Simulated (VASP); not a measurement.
# Li3Ga2 (R-3m) in VASP: further runs

The runs below take Li3Ga2 through single point, with PBEsol.

Everything below comes from runs of VASP 6.6.1. Logs are shortened: lines on timing, memory, paths and dates and some standing lists are left out, and cuts for length are marked.

## 1. The cell of the first run

The structure is trigonal, space group R-3m (No. 166). Conventional cell: a = 4.349 Å, b = 4.349 Å, c = 13.823 Å, α = 90.00°, β = 90.00°, γ = 120.00°. Within 3.5 Å of Li (site symmetry 3m) lie 7 Li at 2.65 to 3.18 Å and 7 Ga at 2.66 to 3.08 Å. Li (site symmetry -3m) has 6 Li at 2.69 Å and 8 Ga at 2.76 to 3.12 Å within 3.6 Å. Within 3.5 Å of Ga (site symmetry 3m) lie 11 Li at 2.66 to 3.12 Å and 3 Ga at 2.67 Å.

## 2. Single point, PBEsol (15.09 Å³/atom)

Contents of INCAR:

```
ALGO = Fast ; EDIFF = 1E-7
ENCUT = 520 ; GGA = PS
ISIF = 2 ; ISMEAR = 0
LASPH = True ; LCHARG = False
LREAL = False ; LWAVE = False
NBANDS = 26 ; NELM = 60
PREC = Accurate ; SIGMA = 0.1
```

Contents of KPOINTS:

```
k-points
0
Gamma
  12 12 12
```

Contents of POSCAR:

```
Li3Ga2
1.0
    2.1743699000      1.2553730471      4.6075198592
   -2.1743699000      1.2553730471      4.6075198592
    0.0000000000     -2.5107460942      4.6075198592
Li Ga
3 2
Direct
    0.4040196396      0.4040196396      0.4040196396
    0.5959803604      0.5959803604      0.5959803604
    0.0000000000      0.0000000000      0.0000000000
    0.8005559924      0.8005559924      0.8005559924
    0.1994440076      0.1994440076      0.1994440076
```

Potentials or basis: VASP PAW PBE potentials, release 64 (Li_sv, Ga_d).

On the command line:

```
$ cat potpaw_PBE.64/Li_sv/POTCAR potpaw_PBE.64/Ga_d/POTCAR > POTCAR
$ mpirun -np 1 vasp_std > vasp.out
```

OUTCAR:

```text
EDIFF = 1E-7
   ENCUT = 520
   GGA = PS
   ISIF = 2
   ISMEAR = 0
   LASPH = True
   LREAL = False
   NELM = 60
   PREC = Accurate

 ion  position               nearest neighbor table
   1  0.404  0.404  0.404-   4 2.66   4 2.66   4 2.66
   2  0.596  0.596  0.596-   5 2.66   5 2.66   5 2.66
   3  0.000  0.000  0.000-   4 2.76   5 2.76
   4  0.801  0.801  0.801-   1 2.66   1 2.66   1 2.66   5 2.67   5 2.67   5 2.67   3 2.76
   5  0.199  0.199  0.199-   2 2.66   2 2.66   2 2.66   4 2.67   4 2.67   4 2.67   3 2.76

  LATTYP: Found a trigonal (rhomboedric) cell.
 ALAT       =     5.2471978429
 COS(alpha) =     0.6565670409

  Lattice vectors:

 A1 = (   2.1743699000,   1.2553730471,   4.6075198592)
 A2 = (  -2.1743699000,   1.2553730471,   4.6075198592)
 A3 = (   0.0000000000,  -2.5107460942,   4.6075198592)

Analysis of symmetry for initial positions (statically):
=====================================================================
 Subroutine PRICEL returns:
 Original cell was already a primitive cell.

 Routine SETGRP: Setting up the symmetry group for a
 trigonal (rhombohedral) supercell.

 Subroutine GETGRP returns: Found 12 space group operations
 (whereof 12 operations were pure point group operations)
 out of a pool of 12 trial point group operations.

The static configuration has the point symmetry D_3d.

Analysis of symmetry for dynamics (positions and initial velocities):
=====================================================================
 Subroutine PRICEL returns:
 Original cell was already a primitive cell.

 Routine SETGRP: Setting up the symmetry group for a
 trigonal (rhombohedral) supercell.

 Subroutine GETGRP returns: Found 12 space group operations
 (whereof 12 operations were pure point group operations)
 out of a pool of 12 trial point group operations.

The dynamic configuration has the point symmetry D_3d.

 Subroutine INISYM returns: Found 12 space group operations
 (whereof 12 operations are pure point group operations),
 and found     1 'primitive' translations

----------------------------------------------------------------------------------------

                                     Primitive cell

  volume of cell :      75.4614

  direct lattice vectors                    reciprocal lattice vectors
     2.174369900  1.255373047  4.607519859     0.229951675  0.132762661  0.072345501
    -2.174369900  1.255373047  4.607519859    -0.229951675  0.132762661  0.072345501
     0.000000000 -2.510746094  4.607519859     0.000000000 -0.265525323  0.072345501

  length of vectors
     5.247197843  5.247197843  5.247197843     0.275204594  0.275204594  0.275204594

  position of ions in fractional coordinates (direct lattice)
     0.404019640  0.404019640  0.404019640
     0.595980360  0.595980360  0.595980360
     0.000000000  0.000000000  0.000000000
     0.800555992  0.800555992  0.800555992
     0.199444008  0.199444008  0.199444008

  ion indices of the primitive-cell ions
   primitive index   ion index
                 1           1
                 2           2
                 3           3
                 4           4
                 5           5

----------------------------------------------------------------------------------------

 KPOINTS: k-points

Automatic generation of k-mesh.
 Grid dimensions read from file:
 generate k-points for:   12   12   12

 Generating k-lattice:

  Cartesian coordinates                     Fractional coordinates (reciprocal lattice)
     0.019162640  0.011063555  0.006028792     0.083333333 -0.000000000  0.000000000
    -0.019162640  0.011063555  0.006028792    -0.000000000  0.083333333  0.000000000
     0.000000000 -0.022127110  0.006028792     0.000000000  0.000000000  0.083333333

  Length of vectors
     0.022933716  0.022933716  0.022933716

  Shift w.r.t. Gamma in fractional coordinates (k-lattice)
     0.000000000  0.000000000  0.000000000

 Subroutine IBZKPT returns following result:
 ===========================================

 Found    189 irreducible k-points:

 Following reciprocal coordinates:
            Coordinates               Weight
  0.000000  0.000000  0.000000      1.000000
  0.083333  0.000000  0.000000      6.000000
  0.166667  0.000000 -0.000000      6.000000
  0.250000  0.000000  0.000000      6.000000
  0.333333  0.000000 -0.000000      6.000000
  0.416667  0.000000 -0.000000      6.000000
[... 16 lines left out ...]
  0.500000  0.166667 -0.000000     12.000000
 -0.416667  0.166667 -0.000000     12.000000
 [... further k-points ...]
   k-points           NKPTS =    189   k-points in BZ     NKDIM =    189   number of bands    NBANDS=     26
   number of dos      NEDOS =    301   number of ions     NIONS =      5
   total plane-waves  NPLWV =  64000
   dimension x,y,z NGX =    40 NGY =   40 NGZ =   40
   dimension x,y,z NGXF=    80 NGYF=   80 NGZF=   80
   ions per type =               3   2
   NGX,Y,Z   is equivalent  to a cutoff of  12.67, 12.67, 12.67 a.u.
   NGXF,Y,Z  is equivalent  to a cutoff of  25.35, 25.35, 25.35 a.u.
 SYSTEM =  unknown system
   PREC   = accura    normal or accurate (medium, high low for compatibility)
   ISTART =      0    job   : 0-new  1-cont  2-samecut
   ICHARG =      2    charge: 1-file 2-atom 10-const
   ISPIN  =      1    spin polarized calculation?
   LNONCOLLINEAR =      F non collinear calculations
   LSORBIT =      F    spin-orbit coupling
   LASPH  =      T    aspherical Exc in radial PAW
   ENCUT  =  520.0 eV  38.22 Ry    6.18 a.u.   9.76  9.76  9.76*2*pi/ulx,y,z
   NELM   =     60;   NELMIN=  2; NELMDL= -5     # of ELM steps
   EDIFF  = 0.1E-06   stopping-criterion for ELM
   LREAL  =      F    real-space projection
   EDIFFG = 0.1E-05   stopping-criterion for IOM
   NSW    =      0    number of steps for IOM
   IBRION =     -1    ionic relax: 0-MD 1-quasi-New 2-CG
   NFREE  =      0    steps in history (QN), initial steepest desc. (CG)
   ISIF   =      2    stress and relaxation
   ISYM   =      2    0-nonsym 1-usesym 2-fastsym
   POTIM  = 0.5000    time-step for ionic-motion
   TEBEG  =    0.0;   TEEND  =   0.0 temperature during run
   PSTRESS=    0.0 pullay stress
   NELECT =      35.0000    total number of electrons
   NUPDOWN=      -1.0000    fix difference up-down
   EMIN   =  10.00;   EMAX   =-10.00  energy-range for DOS
   EFERMI =   0.00;   METHOD = LEGACY
   ISMEAR =     0;   SIGMA  =   0.10  broadening in eV -4-tet -1-fermi 0-gaus
   EFERMI_NEDOS =   21; number of points for ismear=-14 and -15
   IALGO  =     68    algorithm
   IMIX   =      4    mixing-type and parameters
     AMIX     =   0.40;   BMIX     =  1.00
     AMIX_MAG =   1.60;   BMIX_MAG =  1.00
  volume/ion in A,a.u.               =      15.09       101.85
  Fermi-wavevector in a.u.,A,eV,Ry     =   1.267231  2.394720 21.849264  1.605876
  Thomas-Fermi vector in A             =   2.400390
   LORBIT       =      0    0 simple, 1 ext, 2 COOP (PROOUT), +10 PAW based schemes
   GGA     = PS    functional components
   LHFCALC =     F    Hartree Fock is set to
   AEXX    =    0.0000 exact exchange contribution
   IVDW    =     0    specifies the selected vdW correction
   LEPSILON=     F    determine dielectric tensor
   LRPA    =     F    only Hartree local field effects (RPA)
 non-spin polarized calculation
 RMM-DIIS sequential band-by-band and
 Gauss-broadening in eV      SIGMA  =   0.10
  energy-cutoff  :      520.00
  volume of cell :       75.46
 maximum number of plane-waves:      2052
   NGX = 19   NGY = 19   NGZ = 19

 number of electron      34.9999998 magnetization

 Free energy of the ion-electron system (eV)
  ---------------------------------------------------
  ext. energy  EPLUGINS =         0.00000000
  ---------------------------------------------------
  free energy    TOTEN  =       -14.28731292 eV

  energy without entropy =      -14.28313198  energy(sigma->0) =      -14.28522245

 E-fermi :   3.7703     XC(G=0):  -9.6663

 val. band max:        3.7141264155   @ k =   0.1667   0.1667  -0.0000
 cond. band min:       3.7704079519   @ k =   0.3333   0.1667   0.0000
 fundamental gap:      0.0562815364
 Fermi energy:         3.7702983110

 k-point     1 :       0.0000    0.0000    0.0000
  band No.  band energies     occupation
      1     -41.9841      2.00000
      2     -41.7689      2.00000
      3     -41.7504      2.00000
      4     -10.9854      2.00000
      5     -10.9854      2.00000
      6     -10.9225      2.00000
[... 18 lines left out ...]
     25       8.9204      0.00000
     26       9.6067      0.00000

 k-point     2 :       0.0833    0.0000    0.0000
  band No.  band energies     occupation
      1     -41.9840      2.00000
      2     -41.7690      2.00000
      3     -41.7505      2.00000
      4     -10.9882      2.00000
      5     -10.9873      2.00000
      6     -10.9187      2.00000
[... 18 lines left out ...]
     25       9.8103      0.00000
     26       9.8937      0.00000

 k-point     3 :       0.1667    0.0000   -0.0000
  band No.  band energies     occupation
      1     -41.9834      2.00000
      2     -41.7693      2.00000
      3     -41.7509      2.00000
      4     -10.9934      2.00000
      5     -10.9899      2.00000
      6     -10.9120      2.00000
[... 18 lines left out ...]
     25      10.4370      0.00000
     26      11.1308      0.00000

 k-point     4 :       0.2500    0.0000    0.0000
  band No.  band energies     occupation
      1     -41.9826      2.00000
      2     -41.7696      2.00000
      3     -41.7513      2.00000
      4     -10.9968      2.00000
      5     -10.9890      2.00000
      6     -10.9083      2.00000
[... 18 lines left out ...]
     25      10.8988      0.00000
     26      12.6065      0.00000
[... 496 lines left out ...]
      1     -41.9815      2.00000
      2     -41.7692      2.00000
      3     -41.7526      2.00000
      4     -11.0117      2.00000
      5     -10.9677      2.00000
      6     -10.9095      2.00000
[... 18 lines left out ...]
     25      12.3538      0.00000
     26      13.2362      0.00000

 k-point    23 :       0.5000    0.1667   -0.0000
  band No.  band energies     occupation
      1     -41.9810      2.00000
      2     -41.7694      2.00000
      3     -41.7528      2.00000
      4     -11.0141      2.00000
      5     -10.9559      2.00000
      6     -10.9213      2.00000
[... 18 lines left out ...]
     25      13.0505      0.00000
     26      13.8130      0.00000

 k-point    24 :      -0.4167    0.1667   -0.0000
  band No.  band energies     occupation
      1     -41.9809      2.00000
      2     -41.7696      2.00000
      3     -41.7528      2.00000
      4     -11.0149      2.00000
      5     -10.9478      2.00000
      6     -10.9299      2.00000
[... 18 lines left out ...]
     25      11.7158      0.00000
     26      13.5845      0.00000

 [... further k-points ...]
[... 5 lines left out ...]
  --------------------------------------------------------------------------------------
  -------------------------------------------------------------------------------------
  Total       -0.5630751     -0.5630751     -0.5342986      0.0000000     -0.0000000      0.0000000
  in kB      -11.9550714    -11.9550714    -11.3440958      0.0000000     -0.0000000      0.0000000
  external PRESSURE =     -11.7514129 kB  Pullay stress =       0.0000000 kB

 VOLUME and BASIS-vectors are now :
 -----------------------------------------------------------------------------
  energy-cutoff  :      520.00
  volume of cell :       75.46
      direct lattice vectors                 reciprocal lattice vectors
     2.174369900  1.255373047  4.607519859     0.229951675  0.132762661  0.072345501
    -2.174369900  1.255373047  4.607519859    -0.229951675  0.132762661  0.072345501
     0.000000000 -2.510746094  4.607519859     0.000000000 -0.265525323  0.072345501

 POSITION                                       TOTAL-FORCE (eV/Angst)
 -----------------------------------------------------------------------------------
      0.00000      0.00000      5.58459         0.000000      0.000000     -0.006653
      0.00000      0.00000      8.23797         0.000000     -0.000000      0.006653
      0.00000      0.00000      0.00000         0.000000     -0.000000     -0.000000
      0.00000      0.00000     11.06573         0.000000     -0.000000      0.002275
      0.00000      0.00000      2.75683         0.000000      0.000000     -0.002275
 -----------------------------------------------------------------------------------
    total drift:                                0.000000     -0.000000      0.000000

  FREE ENERGIE OF THE ION-ELECTRON SYSTEM (eV)
  ---------------------------------------------------
  free  energy   TOTEN  =       -14.2873129155 eV

  energy  without entropy=      -14.2831319791  energy(sigma->0) =      -14.28522245
```

Run time: 11 min. Hardware: 1 thread of Intel Xeon 6975P-C (Granite Rapids), shared host; peak memory 0.46 GiB.

Results:

| Quantity | Value |
| --- | --- |
| Free energy | -14.2873 eV |
| Largest force | 0.007 eV/Å |
| Band gap on the k mesh | zero (an odd number of electrons rules out a gap without spin polarisation) |

Forces in eV/Å, atoms in the order of the input:
```
Li   0.000  0.000 -0.007
Li   0.000  0.000  0.007
Li   0.000  0.000  0.000
Ga   0.000  0.000  0.002
Ga   0.000  0.000 -0.002
```

Caveat: the cutoff is under 1.25 times the usual one of these potentials, so pressure, stress and relaxed cells hold a basis-set (Pulay) error; the PAW data sets were made with another functional, which shifts forces and pressure a little.

[end of part 1 of 2]

The gap in the log of VASP goes by the Fermi energy; the results here count the filled bands.